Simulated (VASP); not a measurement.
# Ba2CaMoO6 (Fm-3m) in VASP: further runs

Runs on Ba2CaMoO6. Level: r2SCAN. Tasks: single point.

Program: VASP 6.6.1. These are calculated values, not measurements. Logs are shortened: lines on timing, memory, paths and dates and some standing lists are left out, and cuts for length are marked.

## Step 1: The cell of the first run

Symmetry: Fm-3m, No. 225, cubic system. Conventional cell: a = 8.390 Å, b = 8.390 Å, c = 8.390 Å, α = 90.00°, β = 90.00°, γ = 90.00°. Ba (site symmetry -43m) has 12 O at 2.97 Å and 4 Ca at 3.63 Å and 4 Mo at 3.63 Å within 3.9 Å. Within 3.0 Å of Ca (site symmetry m-3m) lie 6 O at 2.28 Å. Mo (site symmetry m-3m) has 6 O at 1.92 Å within 2.5 Å. O (site symmetry 4mm) has 1 Mo at 1.92 Å and 1 Ca at 2.28 Å within 2.5 Å.

## Step 2: Single point, r2SCAN

Contents of POSCAR:

```
Ba2CaMoO6
1.0
    0.0000000000      4.1952048177      4.1952048177
    4.1952048177      0.0000000000      4.1952048177
    4.1952048177      4.1952048177      0.0000000000
Ba Ca Mo O
2 1 1 6
Direct
    0.2500000000      0.2500000000      0.2500000000
    0.7500000000      0.7500000000      0.7500000000
    0.0000000000      0.0000000000      0.0000000000
    0.5000000000      0.5000000000      0.5000000000
    0.7288054846      0.2711945154      0.2711945154
    0.2711945154      0.7288054846      0.2711945154
    0.2711945154      0.7288054846      0.7288054846
    0.7288054846      0.2711945154      0.7288054846
    0.2711945154      0.2711945154      0.7288054846
    0.7288054846      0.7288054846      0.2711945154
```

Contents of INCAR.step1:

```
SYSTEM = Ba2CaMoO6
PREC = Accurate
ENCUT = 520
ISMEAR = 0
SIGMA = 0.02
LREAL = .False.
LASPH = .True.
NELM = 80
NBANDS = 51
GGA = PE
ALGO = Normal
EDIFF = 1E-4
LWAVE = .True.
LCHARG = .False.
```

Contents of INCAR.step2:

```
SYSTEM = Ba2CaMoO6
PREC = Accurate
ENCUT = 520
EDIFF = 1E-6
ISMEAR = 0
SIGMA = 0.02
LREAL = .False.
LASPH = .True.
NELM = 80
ALGO = Normal
ISIF = 2
LWAVE = .False.
LCHARG = .False.
METAGGA = R2SCAN
LMIXTAU = .True.
NBANDS = 51
ISTART = 1
```

Contents of KPOINTS:

```
Automatic mesh
0
Gamma
  6 6 6
  0 0 0
```

Potentials or basis: VASP PAW PBE potentials, release 64 (Ba_sv, Ca_sv, Mo_sv, O).

Run with:

```sh
cat potpaw_PBE.64/Ba_sv/POTCAR potpaw_PBE.64/Ca_sv/POTCAR potpaw_PBE.64/Mo_sv/POTCAR potpaw_PBE.64/O/POTCAR > POTCAR
cp INCAR.step1 INCAR
mpirun -np 1 vasp_std > vasp.out
cp INCAR.step2 INCAR
mpirun -np 1 vasp_std > vasp.out
```

OUTCAR:

```text
SYSTEM = Ba2CaMoO6
   PREC = Accurate
   ENCUT = 520
   EDIFF = 1E-6
   ISMEAR = 0
   LREAL = .False.
   LASPH = .True.
   NELM = 80
   ISIF = 2
   METAGGA = R2SCAN
   ISTART = 1

 ion  position               nearest neighbor table
   1  0.250  0.250  0.250-   9 2.97   9 2.97  10 2.97  10 2.97   8 2.97   6 2.97   6 2.97   7 2.97
                             5 2.97   5 2.97   8 2.97   7 2.97   3 3.63   4 3.63   3 3.63   3 3.63
   2  0.750  0.750  0.750-   9 2.97   9 2.97  10 2.97  10 2.97   8 2.97   7 2.97   5 2.97   6 2.97
                             6 2.97   7 2.97   8 2.97   5 2.97   4 3.63   3 3.63   4 3.63   4 3.63
   3  0.000  0.000  0.000-   5 2.28   6 2.28   7 2.28   8 2.28   9 2.28  10 2.28   1 3.63   2 3.63
                             2 3.63   2 3.63   2 3.63   1 3.63   1 3.63   1 3.63
   4  0.500  0.500  0.500-   5 1.92   6 1.92   7 1.92   8 1.92   9 1.92  10 1.92   1 3.63   2 3.63
                             1 3.63   1 3.63   1 3.63   2 3.63   2 3.63   2 3.63
   5  0.729  0.271  0.271-   4 1.92   3 2.28   1 2.97   1 2.97   2 2.97   2 2.97
   6  0.271  0.729  0.271-   4 1.92   3 2.28   1 2.97   1 2.97   2 2.97   2 2.97
   7  0.271  0.729  0.729-   4 1.92   3 2.28   2 2.97   1 2.97   1 2.97   2 2.97
   8  0.729  0.271  0.729-   4 1.92   3 2.28   2 2.97   1 2.97   1 2.97   2 2.97
   9  0.271  0.271  0.729-   4 1.92   3 2.28   1 2.97   1 2.97   2 2.97   2 2.97
  10  0.729  0.729  0.271-   4 1.92   3 2.28   2 2.97   1 2.97   1 2.97   2 2.97

  LATTYP: Found a face centered cubic cell.
 ALAT       =     8.3904096354

  Lattice vectors:

 A1 = (   0.0000000000,   4.1952048177,   4.1952048177)
 A2 = (   4.1952048177,   0.0000000000,   4.1952048177)
 A3 = (   4.1952048177,   4.1952048177,   0.0000000000)

Analysis of symmetry for initial positions (statically):
=====================================================================
 Subroutine PRICEL returns:
 Original cell was already a primitive cell.

 Routine SETGRP: Setting up the symmetry group for a
 face centered cubic supercell.

 Subroutine GETGRP returns: Found 48 space group operations
 (whereof 48 operations were pure point group operations)
 out of a pool of 48 trial point group operations.

The static configuration has the point symmetry O_h .

Analysis of symmetry for dynamics (positions and initial velocities):
=====================================================================
 Subroutine PRICEL returns:
 Original cell was already a primitive cell.

 Routine SETGRP: Setting up the symmetry group for a
 face centered cubic supercell.

 Subroutine GETGRP returns: Found 48 space group operations
 (whereof 48 operations were pure point group operations)
 out of a pool of 48 trial point group operations.

The dynamic configuration has the point symmetry O_h .

 Subroutine INISYM returns: Found 48 space group operations
 (whereof 48 operations are pure point group operations),
 and found     1 'primitive' translations

----------------------------------------------------------------------------------------

                                     Primitive cell

  volume of cell :     147.6691

  direct lattice vectors                    reciprocal lattice vectors
     0.000000000  4.195204818  4.195204818    -0.119183692  0.119183692  0.119183692
     4.195204818  0.000000000  4.195204818     0.119183692 -0.119183692  0.119183692
     4.195204818  4.195204818  0.000000000     0.119183692  0.119183692 -0.119183692

  length of vectors
     5.932915550  5.932915550  5.932915550     0.206432210  0.206432210  0.206432210

  position of ions in fractional coordinates (direct lattice)
     0.250000000  0.250000000  0.250000000
     0.750000000  0.750000000  0.750000000
     0.000000000  0.000000000  0.000000000
     0.500000000  0.500000000  0.500000000
     0.728805485  0.271194515  0.271194515
     0.271194515  0.728805485  0.271194515
     0.271194515  0.728805485  0.728805485
     0.728805485  0.271194515  0.728805485
     0.271194515  0.271194515  0.728805485
     0.728805485  0.728805485  0.271194515

  ion indices of the primitive-cell ions
   primitive index   ion index
                 1           1
                 2           2
                 3           3
                 4           4
                 5           5
                 6           6
                 7           7
                 8           8
                 9           9
                10          10

----------------------------------------------------------------------------------------

 KPOINTS: Automatic mesh

Automatic generation of k-mesh.
 Grid dimensions read from file:
 generate k-points for:    6    6    6

 Generating k-lattice:

  Cartesian coordinates                     Fractional coordinates (reciprocal lattice)
    -0.019863949  0.019863949  0.019863949     0.166666667  0.000000000  0.000000000
     0.019863949 -0.019863949  0.019863949     0.000000000  0.166666667  0.000000000
     0.019863949  0.019863949 -0.019863949     0.000000000  0.000000000  0.166666667

  Length of vectors
     0.034405368  0.034405368  0.034405368

  Shift w.r.t. Gamma in fractional coordinates (k-lattice)
     0.000000000  0.000000000  0.000000000

 Subroutine IBZKPT returns following result:
 ===========================================

 Found     16 irreducible k-points:

 Following reciprocal coordinates:
            Coordinates               Weight
  0.000000  0.000000  0.000000      1.000000
  0.166667  0.000000  0.000000      8.000000
  0.333333  0.000000  0.000000      8.000000
  0.500000  0.000000  0.000000      4.000000
  0.166667  0.166667  0.000000      6.000000
  0.333333  0.166667  0.000000     24.000000
[... 8 lines left out ...]
 -0.333333  0.333333  0.166667     24.000000
 -0.333333  0.500000  0.166667     12.000000
   k-points           NKPTS =     16   k-points in BZ     NKDIM =     16   number of bands    NBANDS=     51
   number of dos      NEDOS =    301   number of ions     NIONS =     10
   total plane-waves  NPLWV = 110592
   dimension x,y,z NGX =    48 NGY =   48 NGZ =   48
   dimension x,y,z NGXF=    96 NGYF=   96 NGZF=   96
   ions per type =               2   1   1   6
   NGX,Y,Z   is equivalent  to a cutoff of  13.45, 13.45, 13.45 a.u.
   NGXF,Y,Z  is equivalent  to a cutoff of  26.90, 26.90, 26.90 a.u.
 SYSTEM =  Ba2CaMoO6
   PREC   = accura    normal or accurate (medium, high low for compatibility)
   ISTART =      1    job   : 0-new  1-cont  2-samecut
   ICHARG =      0    charge: 1-file 2-atom 10-const
   ISPIN  =      1    spin polarized calculation?
   LNONCOLLINEAR =      F non collinear calculations
   LSORBIT =      F    spin-orbit coupling
   LASPH  =      T    aspherical Exc in radial PAW
   ENCUT  =  520.0 eV  38.22 Ry    6.18 a.u.  11.03 11.03 11.03*2*pi/ulx,y,z
   NELM   =     80;   NELMIN=  2; NELMDL=  0     # of ELM steps
   EDIFF  = 0.1E-05   stopping-criterion for ELM
   LREAL  =      F    real-space projection
   EDIFFG = 0.1E-04   stopping-criterion for IOM
   NSW    =      0    number of steps for IOM
   IBRION =     -1    ionic relax: 0-MD 1-quasi-New 2-CG
   NFREE  =      0    steps in history (QN), initial steepest desc. (CG)
   ISIF   =      2    stress and relaxation
   ISYM   =      2    0-nonsym 1-usesym 2-fastsym
   POTIM  = 0.5000    time-step for ionic-motion
   TEBEG  =    0.0;   TEEND  =   0.0 temperature during run
   PSTRESS=    0.0 pullay stress
   NELECT =      80.0000    total number of electrons
   NUPDOWN=      -1.0000    fix difference up-down
   EMIN   =  10.00;   EMAX   =-10.00  energy-range for DOS
   EFERMI =   0.00;   METHOD = LEGACY
   ISMEAR =     0;   SIGMA  =   0.02  broadening in eV -4-tet -1-fermi 0-gaus
   EFERMI_NEDOS =   21; number of points for ismear=-14 and -15
   IALGO  =     38    algorithm
   IMIX   =      4    mixing-type and parameters
     AMIX     =   0.40;   BMIX     =  1.00
     AMIX_MAG =   1.60;   BMIX_MAG =  1.00
  volume/ion in A,a.u.               =      14.77        99.65
  Fermi-wavevector in a.u.,A,eV,Ry     =   1.334571  2.521973 24.233059  1.781080
  Thomas-Fermi vector in A             =   2.463342
   LORBIT       =      0    0 simple, 1 ext, 2 COOP (PROOUT), +10 PAW based schemes
   METAGGA = R2SCAN    functional components
   LHFCALC =     F    Hartree Fock is set to
   AEXX    =    0.0000 exact exchange contribution
   IVDW    =     0    specifies the selected vdW correction
   LEPSILON=     F    determine dielectric tensor
   LRPA    =     F    only Hartree local field effects (RPA)
 non-spin polarized calculation
 Gauss-broadening in eV      SIGMA  =   0.02
  energy-cutoff  :      520.00
  volume of cell :      147.67
 maximum number of plane-waves:      3996
 NGX is ok and might be reduce to    48
   NGX = 23   NGY = 23   NGZ = 23

 number of electron      80.0000021 magnetization

 Free energy of the ion-electron system (eV)
  ---------------------------------------------------
  ext. energy  EPLUGINS =         0.00000000
  ---------------------------------------------------
  free energy    TOTEN  =      -151.21562206 eV

  energy without entropy =     -151.21562206  energy(sigma->0) =     -151.21562206

 E-fermi :   2.8573     XC(G=0): -11.1898

 val. band max:        2.5955723122   @ k =   0.0000   0.0000   0.0000
 cond. band min:       5.0810839096   @ k =   0.5000   0.5000   0.0000
 fundamental gap:      2.4855115974
 Fermi energy:         2.8572958100

 k-point     1 :       0.0000    0.0000    0.0000
  band No.  band energies     occupation
      1     -60.8715      2.00000
      2     -35.9592      2.00000
      3     -34.2342      2.00000
      4     -34.2342      2.00000
      5     -34.2342      2.00000
      6     -23.6435      2.00000
[... 43 lines left out ...]
     50       9.9790      0.00000
     51       9.9790      0.00000

 k-point     2 :       0.1667    0.0000    0.0000
  band No.  band energies     occupation
      1     -60.8715      2.00000
      2     -35.9592      2.00000
      3     -34.2343      2.00000
      4     -34.2342      2.00000
      5     -34.2342      2.00000
      6     -23.6332      2.00000
[... 43 lines left out ...]
     50      10.0417      0.00000
     51      10.0426      0.00000

 k-point     3 :       0.3333    0.0000    0.0000
  band No.  band energies     occupation
      1     -60.8715      2.00000
      2     -35.9592      2.00000
      3     -34.2344      2.00000
      4     -34.2342      2.00000
      5     -34.2342      2.00000
      6     -23.6063      2.00000
[... 43 lines left out ...]
     50      10.2509      0.00000
     51      10.2509      0.00000
[... 595 lines left out ...]
 k-point    15 :      -0.3333    0.3333    0.1667
  band No.  band energies     occupation
      1     -60.8715      2.00000
      2     -35.9591      2.00000
      3     -34.2344      2.00000
      4     -34.2344      2.00000
      5     -34.2343      2.00000
      6     -23.5710      2.00000
[... 43 lines left out ...]
     50      10.4749      0.00000
     51      10.6465      0.00000

 k-point    16 :      -0.3333    0.5000    0.1667
  band No.  band energies     occupation
      1     -60.8715      2.00000
      2     -35.9591      2.00000
      3     -34.2345      2.00000
      4     -34.2344      2.00000
      5     -34.2343      2.00000
      6     -23.5803      2.00000
[... 43 lines left out ...]
     50      10.5006      0.00000
     51      10.7674      0.00000

------------------------ aborting loop because EDIFF is reached ----------------------------------------

  FORCE on cell =-STRESS in cart. coord.  units (eV):
  Direction    XX          YY          ZZ          XY          YZ          ZX
  --------------------------------------------------------------------------------------
  -------------------------------------------------------------------------------------
  Total        1.3590038      1.3590038      1.3590038      0.0000000      0.0000000      0.0000000
  in kB       14.7448978     14.7448978     14.7448978      0.0000000      0.0000000      0.0000000
  external PRESSURE =      14.7448978 kB  Pullay stress =       0.0000000 kB

 VOLUME and BASIS-vectors are now :
 -----------------------------------------------------------------------------
  energy-cutoff  :      520.00
  volume of cell :      147.67
      direct lattice vectors                 reciprocal lattice vectors
     0.000000000  4.195204818  4.195204818    -0.119183692  0.119183692  0.119183692
     4.195204818  0.000000000  4.195204818     0.119183692 -0.119183692  0.119183692
     4.195204818  4.195204818  0.000000000     0.119183692  0.119183692 -0.119183692

 POSITION                                       TOTAL-FORCE (eV/Angst)
 -----------------------------------------------------------------------------------
      2.09760      2.09760      2.09760         0.000000      0.000000     -0.000000
      6.29281      6.29281      6.29281        -0.000000      0.000000     -0.000000
      0.00000      0.00000      0.00000         0.000000     -0.000000     -0.000000
      4.19520      4.19520      4.19520         0.000000     -0.000000     -0.000000
      2.27543      4.19520      4.19520        -0.026385     -0.000000     -0.000000
      4.19520      2.27543      4.19520         0.000000     -0.026385     -0.000000
      6.11498      4.19520      4.19520         0.026385     -0.000000     -0.000000
      4.19520      6.11498      4.19520         0.000000      0.026385     -0.000000
      4.19520      4.19520      2.27543         0.000000     -0.000000     -0.026385
      4.19520      4.19520      6.11498         0.000000     -0.000000      0.026385
 -----------------------------------------------------------------------------------
    total drift:                               -0.000000     -0.000000     -0.000000

  FREE ENERGIE OF THE ION-ELECTRON SYSTEM (eV)
  ---------------------------------------------------
  free  energy   TOTEN  =      -151.2156220609 eV

  energy  without entropy=     -151.2156220609  energy(sigma->0) =     -151.21562206
```

It took 28 min on 1 thread of Oxide Virtual Turin-like, shared host; peak memory 0.4 GiB.

Results:

```yaml
Free_energy: -151.2156 eV
Pressure: 1.5 GPa
Largest_force: 0.026 eV/Å
Band_gap_on_the_k_mesh: 2.49 eV, indirect (least direct gap 2.56 eV)
```

Forces on the atoms (eV/Å):
```
Ba   0.000  0.000  0.000
Ba   0.000  0.000  0.000
Ca   0.000  0.000  0.000
Mo   0.000  0.000  0.000
O   -0.026  0.000  0.000
O    0.000 -0.026  0.000
O    0.026  0.000  0.000
O    0.000  0.026  0.000
O    0.000  0.000 -0.026
O    0.000  0.000  0.026
```

Caveat: the PAW data sets were made with another functional, which shifts forces and pressure a little; spin-orbit coupling is left out, which moves the levels of the heavy elements.

## Step 3: Single point, r2SCAN, collinear spin, ferromagnetic start

This run uses another cell than the first one, of 14.71 Å³/atom, 0.996 times its volume.

Contents of POSCAR:

```
Ba2CaMoO6
1.0
    0.0000000000      4.1900600000      4.1900600000
    4.1900600000      0.0000000000      4.1900600000
    4.1900600000      4.1900600000      0.0000000000
Ba Ca Mo O
2 1 1 6
Direct
    0.2500000000      0.2500000000      0.2500000000
    0.7500000000      0.7500000000      0.7500000000
    0.0000000000      0.0000000000      0.0000000000
    0.5000000000      0.5000000000      0.5000000000
    0.7281400000      0.2718600000      0.2718600000
    0.2718600000      0.7281400000      0.2718600000
    0.2718600000      0.7281400000      0.7281400000
    0.7281400000      0.2718600000      0.7281400000
    0.2718600000      0.2718600000      0.7281400000
    0.7281400000      0.7281400000      0.2718600000
```

Contents of INCAR.step1:

```
PREC = Accurate ; ENCUT = 520
ISMEAR = 0 ; SIGMA = 0.1
LREAL = F ; LASPH = T
NELM = 150 ; ISPIN = 2
MAGMOM = 0 0 0 1 0 0 0 0 0 0 ; LMAXMIX = 4
NBANDS = 55 ; GGA = PE
ALGO = Normal ; EDIFF = 1E-4
LWAVE = T ; LCHARG = F
```

Contents of INCAR.step2:

```
PREC = Accurate ; ENCUT = 520
EDIFF = 1E-6 ; ISMEAR = 0
SIGMA = 0.1 ; LREAL = F
LASPH = T ; NELM = 150
ALGO = Normal ; ISIF = 2
LWAVE = F ; LCHARG = T
ISPIN = 2 ; MAGMOM = 0 0 0 1 0 0 0 0 0 0
LORBIT = 11 ; LMAXMIX = 4
METAGGA = R2SCAN ; LMIXTAU = T
LELF = T ; LVHAR = T
NBANDS = 55 ; ISTART = 1
```

Contents of KPOINTS:

```
Automatic mesh
0
Gamma
  4 4 4
```

Potentials or basis: VASP PAW PBE potentials, release 64 (Ba_sv, Ca_sv, Mo_sv, O).

Run with:

```sh
cat potpaw_PBE.64/Ba_sv/POTCAR potpaw_PBE.64/Ca_sv/POTCAR potpaw_PBE.64/Mo_sv/POTCAR potpaw_PBE.64/O/POTCAR > POTCAR
cp INCAR.step1 INCAR
mpirun -np 1 vasp_std > vasp.out
cp INCAR.step2 INCAR
mpirun -np 1 vasp_std > vasp.out
```

It took 22 min on 1 thread of Oxide Virtual Turin-like, shared host; peak memory 0.47 GiB.

Results (log left out):

| Property | Result |
| --- | --- |
| Free energy | -151.2026 eV |
| Pressure | 2.5 GPa |
| Largest force | 0.295 eV/Å |
| Band gap on the k mesh | 2.53 eV, indirect (least direct gap 2.60 eV) |
| Net moment | 0.00 μB per cell |
| Valence electrons inside the program's atomic spheres | Ba 7.88; Ca 8.25; Mo 12.30; O 5.07 |

Forces on the atoms (eV/Å):
```
Ba   0.000  0.000  0.000
Ba   0.000  0.000  0.000
Ca   0.000  0.000  0.000
Mo   0.000  0.000  0.000
O   -0.295  0.000  0.000
O    0.000 -0.295  0.000
O    0.295  0.000  0.000
O    0.000  0.295  0.000
O    0.000  0.000 -0.295
O    0.000  0.000  0.295
```

Levels at points of the mesh, in eV from the valence-band top:
Spin up:
| k point | band 36 | band 37 | band 38 | band 39 | band 40 | band 41 | band 42 | band 43 | band 44 | band 45 |
| --- | --- | --- | --- | --- | --- | --- | --- | --- | --- | --- |
| (0.00, 0.00, 0.00) | -0.37 | -0.37 | 0.00 | 0.00 | 0.00 | 2.89 | 2.89 | 2.89 | 5.07 | 5.07 |
| (0.50, 0.00, 0.00) | -0.82 | -0.82 | -0.48 | -0.48 | -0.30 | 3.19 | 3.28 | 3.28 | 6.91 | 6.91 |
| (0.50, 0.50, 0.00) | -0.99 | -0.99 | -0.58 | -0.58 | -0.07 | 2.53 | 3.64 | 3.64 | 6.56 | 6.72 |
Spin down:
```csv
k point,band 36,band 37,band 38,band 39,band 40,band 41,band 42,band 43,band 44,band 45
"(0.00, 0.00, 0.00)",-0.37,-0.37,0.00,0.00,0.00,2.89,2.89,2.89,5.07,5.07
"(0.50, 0.00, 0.00)",-0.82,-0.82,-0.48,-0.48,-0.30,3.19,3.28,3.28,6.91,6.91
"(0.50, 0.50, 0.00)",-0.99,-0.99,-0.58,-0.58,-0.07,2.53,3.64,3.64,6.56,6.72
```

Caveat: the PAW data sets were made with another functional, which shifts forces and pressure a little; spin-orbit coupling is left out, which moves the levels of the heavy elements. r2SCAN opens gaps a little over a GGA but as a rule still falls short of measured ones.
